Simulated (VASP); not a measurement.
# YZn (Fm-3m) in VASP: settings compared

Aim: see how the results for YZn move with the level of theory and the settings. Levels: LDA, BLYP+D3(BJ), PBEsol. Tasks: single point, relaxation of cell and atoms.

Program: VASP 6.6.1. These are calculated values, not measurements. Logs are shortened: lines on timing, memory, paths and dates and some standing lists are left out, and cuts for length are marked.

## 1. The cell of the first run

The structure is cubic, space group Fm-3m (No. 225). Conventional cell: a = 5.758 Å, b = 5.758 Å, c = 5.758 Å, α = 90.00°, β = 90.00°, γ = 90.00°. Y (site symmetry m-3m) has 6 Zn at 2.88 Å within 3.8 Å. Within 3.8 Å of Zn (site symmetry m-3m) lie 6 Y at 2.88 Å.

## 2. Single point, LDA

The input, INCAR:

```
PREC = Accurate
ENCUT = 500
EDIFF = 1E-6
ISMEAR = 0
SIGMA = 0.1
LREAL = False
LASPH = True
NELM = 120
ALGO = Normal
ISIF = 2
LWAVE = False
LCHARG = False
NBANDS = 18
GGA_COMPAT = False
```

The input, KPOINTS:

```
regular mesh
0
Gamma
  10 10 10
```

The input, POSCAR:

```
YZn
1.0
    0.0000000000      2.8791901343      2.8791901343
    2.8791901343      0.0000000000      2.8791901343
    2.8791901343      2.8791901343      0.0000000000
Y Zn
1 1
Direct
    0.0000000000      0.0000000000      0.0000000000
    0.5000000000      0.5000000000      0.5000000000
```

Potentials or basis: VASP PAW LDA potentials, release 64 (Y_sv, Zn).

The run is started by

```bash
$ cat potpaw_LDA.64/Y_sv/POTCAR potpaw_LDA.64/Zn/POTCAR > POTCAR
$ mpirun -np 1 vasp_std > vasp.out
```

OUTCAR:

```text
PREC = Accurate
   ENCUT = 500
   EDIFF = 1E-6
   ISMEAR = 0
   LREAL = False
   LASPH = True
   NELM = 120
   ISIF = 2

 ion  position               nearest neighbor table
   1  0.000  0.000  0.000-   2 2.88   2 2.88   2 2.88   2 2.88   2 2.88   2 2.88
   2  0.500  0.500  0.500-   1 2.88   1 2.88   1 2.88   1 2.88   1 2.88   1 2.88

  LATTYP: Found a face centered cubic cell.
 ALAT       =     5.7583802686

  Lattice vectors:

 A1 = (   0.0000000000,   2.8791901343,   2.8791901343)
 A2 = (   2.8791901343,   0.0000000000,   2.8791901343)
 A3 = (   2.8791901343,   2.8791901343,   0.0000000000)

Analysis of symmetry for initial positions (statically):
=====================================================================
 Subroutine PRICEL returns:
 Original cell was already a primitive cell.

 Routine SETGRP: Setting up the symmetry group for a
 face centered cubic supercell.

 Subroutine GETGRP returns: Found 48 space group operations
 (whereof 48 operations were pure point group operations)
 out of a pool of 48 trial point group operations.

The static configuration has the point symmetry O_h .

Analysis of symmetry for dynamics (positions and initial velocities):
=====================================================================
 Subroutine PRICEL returns:
 Original cell was already a primitive cell.

 Routine SETGRP: Setting up the symmetry group for a
 face centered cubic supercell.

 Subroutine GETGRP returns: Found 48 space group operations
 (whereof 48 operations were pure point group operations)
 out of a pool of 48 trial point group operations.

The dynamic configuration has the point symmetry O_h .

 Subroutine INISYM returns: Found 48 space group operations
 (whereof 48 operations are pure point group operations),
 and found     1 'primitive' translations

----------------------------------------------------------------------------------------

                                     Primitive cell

  volume of cell :      47.7355

  direct lattice vectors                    reciprocal lattice vectors
     0.000000000  2.879190134  2.879190134    -0.173659945  0.173659945  0.173659945
     2.879190134  0.000000000  2.879190134     0.173659945 -0.173659945  0.173659945
     2.879190134  2.879190134  0.000000000     0.173659945  0.173659945 -0.173659945

  length of vectors
     4.071789737  4.071789737  4.071789737     0.300787848  0.300787848  0.300787848

  position of ions in fractional coordinates (direct lattice)
     0.000000000  0.000000000  0.000000000
     0.500000000  0.500000000  0.500000000

  ion indices of the primitive-cell ions
   primitive index   ion index
                 1           1
                 2           2

----------------------------------------------------------------------------------------

 KPOINTS: regular mesh

Automatic generation of k-mesh.
 Grid dimensions read from file:
 generate k-points for:   10   10   10

 Generating k-lattice:

  Cartesian coordinates                     Fractional coordinates (reciprocal lattice)
    -0.017365994  0.017365994  0.017365994     0.100000000  0.000000000  0.000000000
     0.017365994 -0.017365994  0.017365994     0.000000000  0.100000000  0.000000000
     0.017365994  0.017365994 -0.017365994     0.000000000  0.000000000  0.100000000

  Length of vectors
     0.030078785  0.030078785  0.030078785

  Shift w.r.t. Gamma in fractional coordinates (k-lattice)
     0.000000000  0.000000000  0.000000000

 Subroutine IBZKPT returns following result:
 ===========================================

 Found     47 irreducible k-points:

 Following reciprocal coordinates:
            Coordinates               Weight
  0.000000  0.000000  0.000000      1.000000
  0.100000  0.000000  0.000000      8.000000
  0.200000  0.000000  0.000000      8.000000
  0.300000  0.000000  0.000000      8.000000
  0.400000  0.000000  0.000000      8.000000
  0.500000  0.000000  0.000000      4.000000
[... 16 lines left out ...]
  0.300000  0.300000  0.000000      6.000000
  0.400000  0.300000  0.000000     24.000000
 [... further k-points ...]
   k-points           NKPTS =     47   k-points in BZ     NKDIM =     47   number of bands    NBANDS=     18
   number of dos      NEDOS =    301   number of ions     NIONS =      2
   total plane-waves  NPLWV =  27000
   dimension x,y,z NGX =    30 NGY =   30 NGZ =   30
   dimension x,y,z NGXF=    60 NGYF=   60 NGZF=   60
   ions per type =               1   1
   NGX,Y,Z   is equivalent  to a cutoff of  12.25, 12.25, 12.25 a.u.
   NGXF,Y,Z  is equivalent  to a cutoff of  24.50, 24.50, 24.50 a.u.
 SYSTEM =  unknown system
   PREC   = accura    normal or accurate (medium, high low for compatibility)
   ISTART =      0    job   : 0-new  1-cont  2-samecut
   ICHARG =      2    charge: 1-file 2-atom 10-const
   ISPIN  =      1    spin polarized calculation?
   LNONCOLLINEAR =      F non collinear calculations
   LSORBIT =      F    spin-orbit coupling
   LASPH  =      T    aspherical Exc in radial PAW
   ENCUT  =  500.0 eV  36.75 Ry    6.06 a.u.   7.42  7.42  7.42*2*pi/ulx,y,z
   NELM   =    120;   NELMIN=  2; NELMDL= -5     # of ELM steps
   EDIFF  = 0.1E-05   stopping-criterion for ELM
   LREAL  =      F    real-space projection
   EDIFFG = 0.1E-04   stopping-criterion for IOM
   NSW    =      0    number of steps for IOM
   IBRION =     -1    ionic relax: 0-MD 1-quasi-New 2-CG
   NFREE  =      0    steps in history (QN), initial steepest desc. (CG)
   ISIF   =      2    stress and relaxation
   ISYM   =      2    0-nonsym 1-usesym 2-fastsym
   POTIM  = 0.5000    time-step for ionic-motion
   TEBEG  =    0.0;   TEEND  =   0.0 temperature during run
   PSTRESS=    0.0 pullay stress
   NELECT =      23.0000    total number of electrons
   NUPDOWN=      -1.0000    fix difference up-down
   EMIN   =  10.00;   EMAX   =-10.00  energy-range for DOS
   EFERMI =   0.00;   METHOD = LEGACY
   ISMEAR =     0;   SIGMA  =   0.10  broadening in eV -4-tet -1-fermi 0-gaus
   EFERMI_NEDOS =   21; number of points for ismear=-14 and -15
   IALGO  =     38    algorithm
   IMIX   =      4    mixing-type and parameters
     AMIX     =   0.40;   BMIX     =  1.00
     AMIX_MAG =   1.60;   BMIX_MAG =  1.00
  volume/ion in A,a.u.               =      23.87       161.07
  Fermi-wavevector in a.u.,A,eV,Ry     =   1.283425  2.425321 22.411234  1.647179
  Thomas-Fermi vector in A             =   2.415678
   LORBIT       =      0    0 simple, 1 ext, 2 COOP (PROOUT), +10 PAW based schemes
   GGA     = CA    functional components
   LHFCALC =     F    Hartree Fock is set to
   AEXX    =    0.0000 exact exchange contribution
   IVDW    =     0    specifies the selected vdW correction
   LEPSILON=     F    determine dielectric tensor
   LRPA    =     F    only Hartree local field effects (RPA)
 non-spin polarized calculation
 Gauss-broadening in eV      SIGMA  =   0.10
  energy-cutoff  :      500.00
  volume of cell :       47.74
 maximum number of plane-waves:      1243
 NGX is ok and might be reduce to    30
   NGX = 15   NGY = 15   NGZ = 15

 number of electron      23.0000011 magnetization

 Free energy of the ion-electron system (eV)
  ---------------------------------------------------
  ext. energy  EPLUGINS =         0.00000000
  ---------------------------------------------------
  free energy    TOTEN  =        -8.92528212 eV

  energy without entropy =       -8.91491608  energy(sigma->0) =       -8.92009910

 E-fermi :   2.5577     XC(G=0): -10.3655

 val. band max:        2.5228923368   @ k =   0.5000   0.1000   0.0000
 cond. band min:       2.5871770145   @ k =   0.5000   0.5000   0.0000
 fundamental gap:      0.0642846777
 Fermi energy:         2.5577262625

 k-point     1 :       0.0000    0.0000    0.0000
  band No.  band energies     occupation
      1     -39.8239      2.00000
      2     -19.8775      2.00000
      3     -19.8775      2.00000
      4     -19.8775      2.00000
      5      -4.9270      2.00000
      6      -4.9270      2.00000
[... 10 lines left out ...]
     17       7.7786      0.00000
     18       7.7786      0.00000

 k-point     2 :       0.1000    0.0000    0.0000
  band No.  band energies     occupation
      1     -39.8226      2.00000
      2     -19.8966      2.00000
      3     -19.8804      2.00000
      4     -19.8804      2.00000
      5      -4.9134      2.00000
      6      -4.9134      2.00000
[... 10 lines left out ...]
     17       8.4566      0.00000
     18       8.4566      0.00000

 k-point     3 :       0.2000    0.0000    0.0000
  band No.  band energies     occupation
      1     -39.8192      2.00000
      2     -19.9463      2.00000
      3     -19.8881      2.00000
      4     -19.8881      2.00000
      5      -4.8776      2.00000
      6      -4.8776      2.00000
[... 10 lines left out ...]
     17       9.7944      0.00000
     18       9.7944      0.00000

 k-point     4 :       0.3000    0.0000    0.0000
  band No.  band energies     occupation
      1     -39.8150      2.00000
      2     -20.0066      2.00000
      3     -19.8975      2.00000
      4     -19.8975      2.00000
      5      -4.8332      2.00000
      6      -4.8332      2.00000
[... 375 lines left out ...]
      4     -19.8977      2.00000
      5      -4.8744      2.00000
      6      -4.7986      2.00000
[... 10 lines left out ...]
     17       8.5334      0.00000
     18      10.8289      0.00000

 k-point    23 :       0.3000    0.3000    0.0000
  band No.  band energies     occupation
      1     -39.8122      2.00000
      2     -19.9983      2.00000
      3     -19.9223      2.00000
      4     -19.9223      2.00000
      5      -4.8899      2.00000
      6      -4.8765      2.00000
[... 10 lines left out ...]
     17       8.1808      0.00000
     18       9.9368      0.00000

 k-point    24 :       0.4000    0.3000    0.0000
  band No.  band energies     occupation
      1     -39.8096      2.00000
      2     -20.0211      2.00000
      3     -19.9362      2.00000
      4     -19.9303      2.00000
      5      -4.8771      2.00000
      6      -4.8719      2.00000
[... 10 lines left out ...]
     17       8.0383      0.00000
     18       9.7642      0.00000

 [... further k-points ...]

------------------------ aborting loop because EDIFF is reached ----------------------------------------

  FORCE on cell =-STRESS in cart. coord.  units (eV):
  Direction    XX          YY          ZZ          XY          YZ          ZX
  --------------------------------------------------------------------------------------
  -------------------------------------------------------------------------------------
  Total        0.0266766      0.0266766      0.0266766      0.0000000      0.0000000     -0.0000000
  in kB        0.8953659      0.8953659      0.8953659      0.0000000      0.0000000     -0.0000000
  external PRESSURE =       0.8953659 kB  Pullay stress =       0.0000000 kB

 VOLUME and BASIS-vectors are now :
 -----------------------------------------------------------------------------
  energy-cutoff  :      500.00
  volume of cell :       47.74
      direct lattice vectors                 reciprocal lattice vectors
     0.000000000  2.879190134  2.879190134    -0.173659945  0.173659945  0.173659945
     2.879190134  0.000000000  2.879190134     0.173659945 -0.173659945  0.173659945
     2.879190134  2.879190134  0.000000000     0.173659945  0.173659945 -0.173659945

 POSITION                                       TOTAL-FORCE (eV/Angst)
 -----------------------------------------------------------------------------------
      0.00000      0.00000      0.00000        -0.000000      0.000000     -0.000000
      2.87919      2.87919      2.87919         0.000000     -0.000000      0.000000
 -----------------------------------------------------------------------------------
    total drift:                                0.000000      0.000000      0.000000

  FREE ENERGIE OF THE ION-ELECTRON SYSTEM (eV)
  ---------------------------------------------------
  free  energy   TOTEN  =        -8.9252821212 eV

  energy  without entropy=       -8.9149160810  energy(sigma->0) =       -8.92009910
```

Run time: 19 s. Hardware: 1 thread of Intel Xeon 6975P-C (Granite Rapids), shared host; peak memory 0.19 GiB.

Results:

```
Free energy            : -8.9253 eV
Pressure               : 0.1 GPa
Band gap on the k mesh : zero (an odd number of electrons rules out a gap without spin polarisation)
```

Levels at points of the mesh, in eV from the Fermi level:
```tsv
k point	band 8	band 9	band 10	band 11	band 12	band 13	band 14	band 15
(0.00, 0.00, 0.00)	-7.38	-7.38	-6.73	1.72	1.72	1.72	2.86	2.86
(0.50, 0.00, 0.00)	-7.28	-7.28	-3.49	-2.85	0.05	0.05	3.67	3.67
(0.50, 0.50, 0.00)	-7.25	-7.25	-4.44	-0.71	0.03	2.69	2.69	3.76
```

## 3. Single point, BLYP+D3(BJ)

This run uses another cell than the first one, of 24.57 Å³/atom.

The input, INCAR:

```
AGGAC = 1.0
AGGAX = 1.0
ALDAC = 0.0
ALDAX = 1.0
ALGO = Normal
EDIFF = 1E-6
ENCUT = 500
GGA = B5
GGA_COMPAT = F
ISIF = 2
ISMEAR = 0
IVDW = 12
LASPH = T
LCHARG = F
LREAL = F
LWAVE = F
NBANDS = 18
NELM = 120
PREC = Accurate
SIGMA = 0.1
VDW_A1 = 0.4298
VDW_A2 = 4.2359
VDW_S6 = 1.0
VDW_S8 = 2.6996
```

The input, KPOINTS:

```
k-points
0
Gamma
  10 10 10
```

The input, POSCAR:

```
YZn
1.0
    0.0000000000      2.9070837016      2.9070837016
    2.9070837016      0.0000000000      2.9070837016
    2.9070837016      2.9070837016      0.0000000000
Y Zn
1 1
Direct
    0.0000000000      0.0000000000      0.0000000000
    0.5000000000      0.5000000000      0.5000000000
```

Potentials or basis: VASP PAW PBE potentials, release 64 (Y_sv, Zn).

The run is started by

```bash
$ cat potpaw_PBE.64/Y_sv/POTCAR potpaw_PBE.64/Zn/POTCAR > POTCAR
$ mpirun -np 1 vasp_std > vasp.out
```

It took 30 s on 1 thread of Intel Xeon 6975P-C (Granite Rapids), shared host; peak memory 0.21 GiB.

It converged, with:

```
Free energy                : -7.8361 eV
Pressure                   : 0.1 GPa
Band gap on the k mesh     : zero (an odd number of electrons rules out a gap without spin polarisation)
Dispersion energy per atom : -0.824 eV
```

Levels at points of the mesh, in eV from the Fermi level:
```tsv
k point	band 7	band 8	band 9	band 10	band 11	band 12	band 13	band 14	band 15	band 16
(0.00, 0.00, 0.00)	-7.41	-7.41	-7.41	-6.63	1.65	1.65	1.65	2.70	2.70	5.04
(0.50, 0.00, 0.00)	-7.38	-7.32	-7.32	-3.58	-2.73	0.02	0.02	3.45	3.45	4.24
(0.50, 0.50, 0.00)	-7.45	-7.29	-7.29	-4.46	-0.67	0.07	2.61	2.61	3.53	4.00
```

Caveat: the PAW data sets were made with another functional, which shifts forces and pressure a little.

## 4. Single point, PBEsol

This run uses another cell than the first one, of 24.75 Å³/atom.

The input, INCAR:

```
SYSTEM = YZn
PREC = Accurate ; ENCUT = 500
EDIFF = 1E-6 ; ISMEAR = 0
SIGMA = 0.1 ; LREAL = .FALSE.
LASPH = .TRUE. ; NELM = 120
ALGO = Normal ; ISIF = 2
LWAVE = .FALSE. ; LCHARG = .FALSE.
GGA = PS ; NBANDS = 18
GGA_COMPAT = .FALSE.
```

The input, KPOINTS:

```
Automatic mesh
0
G
  10 10 10
  0 0 0
```

The input, POSCAR:

```
YZn
1.0
    0.0000000000      2.9143526393      2.9143526393
    2.9143526393      0.0000000000      2.9143526393
    2.9143526393      2.9143526393      0.0000000000
Y Zn
1 1
Direct
    0.0000000000      0.0000000000      0.0000000000
    0.5000000000      0.5000000000      0.5000000000
```

The run is started by

```bash
$ cat potpaw_PBE.64/Y_sv/POTCAR potpaw_PBE.64/Zn/POTCAR > POTCAR
$ mpirun -np 1 vasp_std > vasp.out
```

Wall time 23 s (1 thread of Intel Xeon 6975P-C (Granite Rapids), shared host); peak memory 0.2 GiB.

Results (log left out):

```yaml
Free_energy: -8.5123 eV
Pressure: 0.0 GPa
Band_gap_on_the_k_mesh: zero (an odd number of electrons rules out a gap without spin polarisation)
```

Levels at points of the mesh, in eV from the Fermi level:
```csv
k point,band 9,band 10,band 11,band 12,band 13,band 14
"(0.00, 0.00, 0.00)",-7.22,-6.64,1.68,1.68,1.68,2.77
"(0.50, 0.00, 0.00)",-7.13,-3.50,-2.82,0.08,0.08,3.58
"(0.50, 0.50, 0.00)",-7.09,-4.34,-0.80,0.03,2.56,2.56
```

Caveat: the PAW data sets were made with another functional, which shifts forces and pressure a little.

## 5. Relaxation of cell and atoms, LDA

This run uses another cell than the first one, of 26.01 Å³/atom.

The input, INCAR:

```
PREC = Accurate
ENCUT = 500
EDIFF = 1E-7
ISMEAR = 0
SIGMA = 0.1
LREAL = False
LASPH = True
NELM = 120
ALGO = Normal
ISIF = 3
LWAVE = False
LCHARG = False
IBRION = 2
NSW = 80
EDIFFG = -0.05
GGA_COMPAT = False
NELMIN = 4
```

The input, KPOINTS:

```
regular mesh
0
Gamma
  10 10 10
```

The input, POSCAR:

```
YZn
1.0
    0.0000000000      2.9629870000      2.9629870000
    2.9629870000      0.0000000000      2.9629870000
    2.9629870000      2.9629870000      0.0000000000
Y Zn
1 1
Direct
    0.0000000000      0.0000000000      0.0000000000
    0.5000000000      0.5000000000      0.5000000000
```

Potentials or basis: VASP PAW LDA potentials, release 64 (Y_sv, Zn).

The run is started by

```bash
$ cat potpaw_LDA.64/Y_sv/POTCAR potpaw_LDA.64/Zn/POTCAR > POTCAR
$ mpirun -np 1 vasp_std > vasp.out
```

Run time: 38 s. Hardware: 1 thread of Intel Xeon 6975P-C (Granite Rapids), shared host; peak memory 0.2 GiB.

It converged, with:

* Free energy: -8.9255 eV
* Relaxed volume: 23.90 Å³/atom
* Relaxed cell: a = 4.073 Å, b = 4.073 Å, c = 4.073 Å, α = 60.00°, β = 60.00°, γ = 60.00°
* Space group after relaxing (to 0.1 Å): Fm-3m (No. 225)
* Energy gained by relaxing: 31.7 meV/atom
* Ionic steps: 3
* Pressure after relaxing: 0.0 GPa
* Band gap on the k mesh: zero (an odd number of electrons rules out a gap without spin polarisation)

The path:
```tsv
step	energy change (eV)	largest force (eV/Å)	pressure (GPa)	volume (Å³)
1	0.0000	0.0000	-4.47	52.03
2	-0.0587	0.0000	1.46	46.75
3	-0.0633	0.0000	0.01	47.79
```

Final structure:
```yaml
crystal:
  lattice:
    - [0.00000, 2.88037, 2.88037]
    - [2.88037, 0.00000, 2.88037]
    - [2.88037, 2.88037, 0.00000]
  atoms:
    - { symbol: Y, position: [0.00000, 0.00000, 0.00000] }
    - { symbol: Zn, position: [0.50000, 0.50000, 0.50000] }
```

Levels at points of the mesh, in eV from the Fermi level:
| k point | band 9 | band 10 | band 11 | band 12 | band 13 | band 14 |
| --- | --- | --- | --- | --- | --- | --- |
| (0.00, 0.00, 0.00) | -7.38 | -6.73 | 1.72 | 1.72 | 1.72 | 2.85 |
| (0.50, 0.00, 0.00) | -7.28 | -3.49 | -2.85 | 0.05 | 0.05 | 3.66 |
| (0.50, 0.50, 0.00) | -7.24 | -4.44 | -0.71 | 0.03 | 2.68 | 2.68 |

(Continued in part 2 of 2.)
